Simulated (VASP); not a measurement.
# InGaN2 (P3m1) in VASP: reference runs

Reference runs on InGaN2: the cell as given and a disturbed copy, and energy against volume gives the equilibrium volume and stiffness.

All numbers are computed with VASP 6.6.1; they aren't measurements. Logs are shortened: lines on timing, memory, paths and dates and some standing lists are left out, and cuts for length are marked.

**1. Starting point**

It takes space group P3m1 (No. 156, trigonal). Conventional cell: a = 3.399 Å, b = 3.399 Å, c = 5.552 Å, α = 90.00°, β = 90.00°, γ = 120.00°. Around In (site symmetry 3m) lie 4 N at 2.13 to 2.20 Å. Around Ga (site symmetry 3m) lie 4 N at 1.94 to 2.05 Å. N (site symmetry 3m) is surrounded by 3 Ga at 2.05 Å and 1 In at 2.20 Å. Around N (site symmetry 3m) lie 1 Ga at 1.94 Å and 3 In at 2.13 Å.

The cell comes from a database or a generator and needn't be the stable form of this composition.

**2. Single point, PBEsol**

INCAR reads:

```
SYSTEM = InGaN2
ALGO = Normal ; EDIFF = 1E-7
ENCUT = 520 ; GGA = PS
ISIF = 2 ; ISMEAR = -1
LASPH = .True. ; LCHARG = .False.
LREAL = .False. ; LWAVE = .False.
NBANDS = 26 ; NELM = 60
PREC = Accurate ; SIGMA = 0.05
```

KPOINTS reads:

```
k-points
0
Gamma
  9 9 5
  0 0 0
```

POSCAR reads:

```
InGaN2
1.0
    3.3992882054      0.0000000000      0.0000000000
   -1.6996441027      2.9438699407      0.0000000000
    0.0000000000      0.0000000000      5.5516130000
In Ga N
1 1 2
Direct
    0.0000000000      0.0000000000      0.9984020000
    0.6666666667      0.3333333333      0.4953560000
    0.0000000000      0.0000000000      0.6022240000
    0.6666666667      0.3333333333      0.1456170000
```

Potentials or basis: VASP PAW PBE potentials, release 64 (In_d, Ga_d, N).

The run is started by

```sh
$ cat potpaw_PBE.64/In_d/POTCAR potpaw_PBE.64/Ga_d/POTCAR potpaw_PBE.64/N/POTCAR > POTCAR
$ mpirun -np 1 vasp_std > vasp.out
```

OUTCAR:

```text
SYSTEM = InGaN2
   EDIFF = 1E-7
   ENCUT = 520
   GGA = PS
   ISIF = 2
   ISMEAR = -1
   LASPH = .True.
   LREAL = .False.
   NELM = 60
   PREC = Accurate

 ion  position               nearest neighbor table
   1  0.000  0.000  0.998-   4 2.13   4 2.13   4 2.13   3 2.20   2 3.39   2 3.39   2 3.39   2 3.41
                             2 3.41   2 3.41
   2  0.667  0.333  0.495-   4 1.94   3 2.05   3 2.05   3 2.05   1 3.39   1 3.39   1 3.39   1 3.41
                             1 3.41   1 3.41
   3  0.000  0.000  0.602-   2 2.05   2 2.05   2 2.05   1 2.20
   4  0.667  0.333  0.146-   2 1.94   1 2.13   1 2.13   1 2.13

  LATTYP: Found a hexagonal cell.
 ALAT       =     3.3992882054
 C/A-ratio  =     1.6331692591

  Lattice vectors:

 A1 = (   3.3992882054,   0.0000000000,   0.0000000000)
 A2 = (  -1.6996441027,   2.9438699407,   0.0000000000)
 A3 = (   0.0000000000,   0.0000000000,   5.5516130000)

Analysis of symmetry for initial positions (statically):
=====================================================================
 Subroutine PRICEL returns:
 Original cell was already a primitive cell.

 Routine SETGRP: Setting up the symmetry group for a
 hexagonal supercell.

 Subroutine GETGRP returns: Found  6 space group operations
 (whereof  6 operations were pure point group operations)
 out of a pool of 24 trial point group operations.

The static configuration has the point symmetry C_3v.

Analysis of symmetry for dynamics (positions and initial velocities):
=====================================================================
 Subroutine PRICEL returns:
 Original cell was already a primitive cell.

 Routine SETGRP: Setting up the symmetry group for a
 hexagonal supercell.

 Subroutine GETGRP returns: Found  6 space group operations
 (whereof  6 operations were pure point group operations)
 out of a pool of 24 trial point group operations.

The dynamic configuration has the point symmetry C_3v.

 Subroutine INISYM returns: Found  6 space group operations
 (whereof  6 operations are pure point group operations),
 and found     1 'primitive' translations

----------------------------------------------------------------------------------------

                                     Primitive cell

  volume of cell :      55.5553

  direct lattice vectors                    reciprocal lattice vectors
     3.399288205  0.000000000  0.000000000     0.294179234  0.169844460  0.000000000
    -1.699644103  2.943869941  0.000000000     0.000000000  0.339688920  0.000000000
     0.000000000  0.000000000  5.551613000     0.000000000  0.000000000  0.180127830

  length of vectors
     3.399288205  3.399288205  5.551613000     0.339688920  0.339688920  0.180127830

  position of ions in fractional coordinates (direct lattice)
     0.000000000  0.000000000  0.998402000
     0.666666667  0.333333333  0.495356000
     0.000000000  0.000000000  0.602224000
     0.666666667  0.333333333  0.145617000

  ion indices of the primitive-cell ions
   primitive index   ion index
                 1           1
                 2           2
                 3           3
                 4           4

----------------------------------------------------------------------------------------

 KPOINTS: k-points

Automatic generation of k-mesh.
 Grid dimensions read from file:
 generate k-points for:    9    9    5

 Generating k-lattice:

  Cartesian coordinates                     Fractional coordinates (reciprocal lattice)
     0.032686582  0.018871607  0.000000000     0.111111111 -0.000000000  0.000000000
     0.000000000  0.037743213  0.000000000     0.000000000  0.111111111  0.000000000
     0.000000000  0.000000000  0.036025566     0.000000000  0.000000000  0.200000000

  Length of vectors
     0.037743213  0.037743213  0.036025566

  Shift w.r.t. Gamma in fractional coordinates (k-lattice)
     0.000000000  0.000000000  0.000000000

 Subroutine IBZKPT returns following result:
 ===========================================

 Found     50 irreducible k-points:

 Following reciprocal coordinates:
            Coordinates               Weight
  0.000000  0.000000  0.000000      1.000000
  0.111111 -0.000000  0.000000      6.000000
  0.222222  0.000000  0.000000      6.000000
  0.333333  0.000000  0.000000      6.000000
  0.444444  0.000000  0.000000      6.000000
  0.111111  0.111111  0.000000      6.000000
[... 16 lines left out ...]
  0.222222  0.111111  0.200000     12.000000
 -0.111111  0.333333  0.200000     12.000000
 [... further k-points ...]
   k-points           NKPTS =     50   k-points in BZ     NKDIM =     50   number of bands    NBANDS=     26
   number of dos      NEDOS =    301   number of ions     NIONS =      4
   total plane-waves  NPLWV =  32928
   dimension x,y,z NGX =    28 NGY =   28 NGZ =   42
   dimension x,y,z NGXF=    56 NGYF=   56 NGZF=   84
   ions per type =               1   1   2
   NGX,Y,Z   is equivalent  to a cutoff of  13.69, 13.69, 12.58 a.u.
   NGXF,Y,Z  is equivalent  to a cutoff of  27.39, 27.39, 25.15 a.u.
 SYSTEM =  InGaN2
   PREC   = accura    normal or accurate (medium, high low for compatibility)
   ISTART =      0    job   : 0-new  1-cont  2-samecut
   ICHARG =      2    charge: 1-file 2-atom 10-const
   ISPIN  =      1    spin polarized calculation?
   LNONCOLLINEAR =      F non collinear calculations
   LSORBIT =      F    spin-orbit coupling
   LASPH  =      T    aspherical Exc in radial PAW
   ENCUT  =  520.0 eV  38.22 Ry    6.18 a.u.   6.32  6.32 10.32*2*pi/ulx,y,z
   NELM   =     60;   NELMIN=  2; NELMDL= -5     # of ELM steps
   EDIFF  = 0.1E-06   stopping-criterion for ELM
   LREAL  =      F    real-space projection
   EDIFFG = 0.1E-05   stopping-criterion for IOM
   NSW    =      0    number of steps for IOM
   IBRION =     -1    ionic relax: 0-MD 1-quasi-New 2-CG
   NFREE  =      0    steps in history (QN), initial steepest desc. (CG)
   ISIF   =      2    stress and relaxation
   ISYM   =      2    0-nonsym 1-usesym 2-fastsym
   POTIM  = 0.5000    time-step for ionic-motion
   TEBEG  =    0.0;   TEEND  =   0.0 temperature during run
   PSTRESS=    0.0 pullay stress
   NELECT =      36.0000    total number of electrons
   NUPDOWN=      -1.0000    fix difference up-down
   EMIN   =  10.00;   EMAX   =-10.00  energy-range for DOS
   EFERMI =   0.00;   METHOD = LEGACY
   ISMEAR =    -1;   SIGMA  =   0.05  broadening in eV -4-tet -1-fermi 0-gaus
   EFERMI_NEDOS =   21; number of points for ismear=-14 and -15
   IALGO  =     38    algorithm
   IMIX   =      4    mixing-type and parameters
     AMIX     =   0.40;   BMIX     =  1.00
     AMIX_MAG =   1.60;   BMIX_MAG =  1.00
  volume/ion in A,a.u.               =      13.89        93.73
  Fermi-wavevector in a.u.,A,eV,Ry     =   1.416665  2.677108 27.306060  2.006939
  Thomas-Fermi vector in A             =   2.537976
   LORBIT       =      0    0 simple, 1 ext, 2 COOP (PROOUT), +10 PAW based schemes
   GGA     = PS    functional components
   LHFCALC =     F    Hartree Fock is set to
   AEXX    =    0.0000 exact exchange contribution
   IVDW    =     0    specifies the selected vdW correction
   LEPSILON=     F    determine dielectric tensor
   LRPA    =     F    only Hartree local field effects (RPA)
 non-spin polarized calculation
  energy-cutoff  :      520.00
  volume of cell :       55.56
 maximum number of plane-waves:      1520
 NGX is ok and might be reduce to    28
   NGX = 13   NGY = 13   NGZ = 21

 number of electron      36.0000013 magnetization

 Free energy of the ion-electron system (eV)
  ---------------------------------------------------
  ext. energy  EPLUGINS =         0.00000000
  ---------------------------------------------------
  free energy    TOTEN  =       -24.37296115 eV

  energy without entropy =      -24.37248360  energy(sigma->0) =      -24.37272238

 E-fermi :   5.7647     XC(G=0): -11.2057

 val. band max:        5.6317577007   @ k =   0.0000   0.0000   0.0000
 cond. band min:       5.8122235966   @ k =   0.0000   0.0000   0.0000
 fundamental gap:      0.1804658959
 Fermi energy:         5.7646828729

 k-point     1 :       0.0000    0.0000    0.0000
  band No.  band energies     occupation
      1      -9.4506      2.00000
      2      -9.1720      2.00000
      3      -7.9714      2.00000
      4      -7.9714      2.00000
      5      -7.9044      2.00000
      6      -7.8271      2.00000
[... 18 lines left out ...]
     25      16.5742      0.00000
     26      16.5742      0.00000

 k-point     2 :       0.1111   -0.0000    0.0000
  band No.  band energies     occupation
      1      -9.4058      2.00000
      2      -9.1570      2.00000
      3      -7.9583      2.00000
      4      -7.9418      2.00000
      5      -7.8815      2.00000
      6      -7.8268      2.00000
[... 18 lines left out ...]
     25      16.0545      0.00000
     26      16.6169      0.00000

 k-point     3 :       0.2222    0.0000    0.0000
  band No.  band energies     occupation
      1      -9.3487      2.00000
      2      -9.1044      2.00000
      3      -7.9285      2.00000
      4      -7.9081      2.00000
      5      -7.8491      2.00000
      6      -7.8230      2.00000
[... 18 lines left out ...]
     25      16.0113      0.00000
     26      16.6666      0.00000

 k-point     4 :       0.3333    0.0000    0.0000
  band No.  band energies     occupation
      1      -9.3564      2.00000
      2      -9.0400      2.00000
      3      -7.9057      2.00000
      4      -7.8998      2.00000
      5      -7.8588      2.00000
      6      -7.8090      2.00000
[... 18 lines left out ...]
     25      15.9155      0.00000
     26      17.1369      0.00000
[... 496 lines left out ...]
      1      -9.3377      2.00000
      2      -9.0926      2.00000
      3      -7.9410      2.00000
      4      -7.9235      2.00000
      5      -7.8383      2.00000
      6      -7.8238      2.00000
[... 18 lines left out ...]
     25      15.3766      0.00000
     26      16.5618      0.00000

 k-point    23 :       0.2222    0.1111    0.2000
  band No.  band energies     occupation
      1      -9.3357      2.00000
      2      -9.0320      2.00000
      3      -7.9178      2.00000
      4      -7.8985      2.00000
      5      -7.8569      2.00000
      6      -7.8156      2.00000
[... 18 lines left out ...]
     25      15.4672      0.00000
     26      17.0067      0.00000

 k-point    24 :      -0.1111    0.3333    0.2000
  band No.  band energies     occupation
      1      -9.3334      2.00000
      2      -9.0334      2.00000
      3      -7.9197      2.00000
      4      -7.9042      2.00000
      5      -7.8431      2.00000
      6      -7.8197      2.00000
[... 18 lines left out ...]
     25      15.4831      0.00000
     26      16.9130      0.00000

 [... further k-points ...]

------------------------ aborting loop because EDIFF is reached ----------------------------------------

  FORCE on cell =-STRESS in cart. coord.  units (eV):
  Direction    XX          YY          ZZ          XY          YZ          ZX
  --------------------------------------------------------------------------------------
  -------------------------------------------------------------------------------------
  Total       -1.8083135     -1.8083135     -1.6919952      0.0000000      0.0000000      0.0000000
  in kB      -52.1505053    -52.1505053    -48.7959646      0.0000000      0.0000000      0.0000000
  external PRESSURE =     -51.0323251 kB  Pullay stress =       0.0000000 kB

 VOLUME and BASIS-vectors are now :
 -----------------------------------------------------------------------------
  energy-cutoff  :      520.00
  volume of cell :       55.56
      direct lattice vectors                 reciprocal lattice vectors
     3.399288205  0.000000000  0.000000000     0.294179234  0.169844460  0.000000000
    -1.699644103  2.943869941  0.000000000     0.000000000  0.339688920  0.000000000
     0.000000000  0.000000000  5.551613000     0.000000000  0.000000000  0.180127830

 POSITION                                       TOTAL-FORCE (eV/Angst)
 -----------------------------------------------------------------------------------
      0.00000      0.00000      5.54274        -0.000000      0.000000      0.008237
      1.69964      0.98129      2.75002         0.000000     -0.000000     -0.009476
      0.00000      0.00000      3.34331        -0.000000      0.000000      0.039620
      1.69964      0.98129      0.80841        -0.000000      0.000000     -0.038382
 -----------------------------------------------------------------------------------
    total drift:                               -0.000001      0.000001      0.000465

  FREE ENERGIE OF THE ION-ELECTRON SYSTEM (eV)
  ---------------------------------------------------
  free  energy   TOTEN  =       -24.3729611533 eV

  energy  without entropy=      -24.3724836008  energy(sigma->0) =      -24.37272238
```

It took 33 s on 1 thread of Intel Xeon 6975P-C (Granite Rapids), shared host; peak memory 0.21 GiB.

Results:

```
Free energy            : -24.3730 eV
Pressure               : -5.1 GPa
Largest force          : 0.040 eV/Å
Band gap on the k mesh : 0.18 eV, direct
```

Forces on the atoms (eV/Å):
```
In   0.000  0.000  0.008
Ga   0.000  0.000 -0.009
N    0.000  0.000  0.040
N    0.000  0.000 -0.038
```

Stress tensor (GPa, compression positive):
```
-5.22  0.00  0.00
 0.00 -5.22  0.00
 0.00  0.00 -4.88
```

Levels at points of the mesh, in eV from the valence-band top:
| k point | band 14 | band 15 | band 16 | band 17 | band 18 | band 19 | band 20 | band 21 | band 22 | band 23 |
| --- | --- | --- | --- | --- | --- | --- | --- | --- | --- | --- |
| (0.00, 0.00, 0.00) | -1.16 | -1.16 | -0.30 | 0.00 | 0.00 | 0.18 | 3.09 | 7.30 | 8.82 | 8.82 |

Caveat: the PAW data sets were made with another functional, which shifts forces and pressure a little; spin-orbit coupling is left out, which moves the levels of the heavy elements.

**3. Equation of state, PBEsol, 13.06 Å³/atom (volume scaled by 0.94)**

INCAR is that of step 2.

KPOINTS is that of step 2.

POSCAR reads:

```
InGaN2
1.0
    3.3298955055      0.0000000000      0.0000000000
   -1.6649477528      2.8837740998      0.0000000000
    0.0000000000      0.0000000000      5.4382829758
In Ga N
1 1 2
Direct
    0.0000000000      0.0000000000      0.9984020000
    0.6666666667      0.3333333333      0.4953560000
    0.0000000000      0.0000000000      0.6022240000
    0.6666666667      0.3333333333      0.1456170000
```

Potentials or basis: VASP PAW PBE potentials, release 64 (In_d, Ga_d, N).

The run is started by

```sh
$ cat potpaw_PBE.64/In_d/POTCAR potpaw_PBE.64/Ga_d/POTCAR potpaw_PBE.64/N/POTCAR > POTCAR
$ mpirun -np 1 vasp_std > vasp.out
```

Wall time 30 s (1 thread of Intel Xeon 6975P-C (Granite Rapids), shared host); peak memory 0.22 GiB.

Results (log left out):

```yaml
Free_energy: -24.3835 eV
Pressure: 4.4 GPa
Largest_force: 0.193 eV/Å
Band_gap_on_the_k_mesh: 0.44 eV, direct
```

Caveat: the PAW data sets were made with another functional, which shifts forces and pressure a little; spin-orbit coupling is left out, which moves the levels of the heavy elements.

**4. Equation of state, PBEsol, 13.33 Å³/atom (volume scaled by 0.96)**

INCAR is that of step 3.

KPOINTS is that of step 3.

POSCAR reads:

```
InGaN2
1.0
    3.3533462465      0.0000000000      0.0000000000
   -1.6766731233      2.9040830372      0.0000000000
    0.0000000000      0.0000000000      5.4765820050
In Ga N
1 1 2
Direct
    0.0000000000      0.0000000000      0.9984020000
    0.6666666667      0.3333333333      0.4953560000
    0.0000000000      0.0000000000      0.6022240000
    0.6666666667      0.3333333333      0.1456170000
```

The run is started by

```sh
$ cat potpaw_PBE.64/In_d/POTCAR potpaw_PBE.64/Ga_d/POTCAR potpaw_PBE.64/N/POTCAR > POTCAR
$ mpirun -np 1 vasp_std > vasp.out
```

Wall time 33 s (1 thread of Intel Xeon 6975P-C (Granite Rapids), shared host); peak memory 0.21 GiB.

Results (log left out):

```
Free energy            : -24.4024 eV
Pressure               : 0.9 GPa
Largest force          : 0.120 eV/Å
Band gap on the k mesh : 0.35 eV, direct
```

Caveat: the PAW data sets were made with another functional, which shifts forces and pressure a little; spin-orbit coupling is left out, which moves the levels of the heavy elements.

**5. Equation of state, PBEsol, 13.61 Å³/atom (volume scaled by 0.98)**

INCAR is that of step 4.

KPOINTS is that of step 4.

POSCAR reads:

```
InGaN2
1.0
    3.3764735032      0.0000000000      0.0000000000
   -1.6882367516      2.9241118290      0.0000000000
    0.0000000000      0.0000000000      5.5143527297
In Ga N
1 1 2
Direct
    0.0000000000      0.0000000000      0.9984020000
    0.6666666667      0.3333333333      0.4953560000
    0.0000000000      0.0000000000      0.6022240000
    0.6666666667      0.3333333333      0.1456170000
```

The run is started by

```sh
$ cat potpaw_PBE.64/In_d/POTCAR potpaw_PBE.64/Ga_d/POTCAR potpaw_PBE.64/N/POTCAR > POTCAR
$ mpirun -np 1 vasp_std > vasp.out
```

Run time: 32 s. Hardware: 1 thread of Intel Xeon 6975P-C (Granite Rapids), shared host; peak memory 0.22 GiB.

Results (log left out):

```yaml
Free_energy: -24.3980 eV
Pressure: -2.3 GPa
Largest_force: 0.052 eV/Å
Band_gap_on_the_k_mesh: 0.27 eV, direct
```

Caveat: the PAW data sets were made with another functional, which shifts forces and pressure a little; spin-orbit coupling is left out, which moves the levels of the heavy elements.

(Part 1 of 2 ends here.)
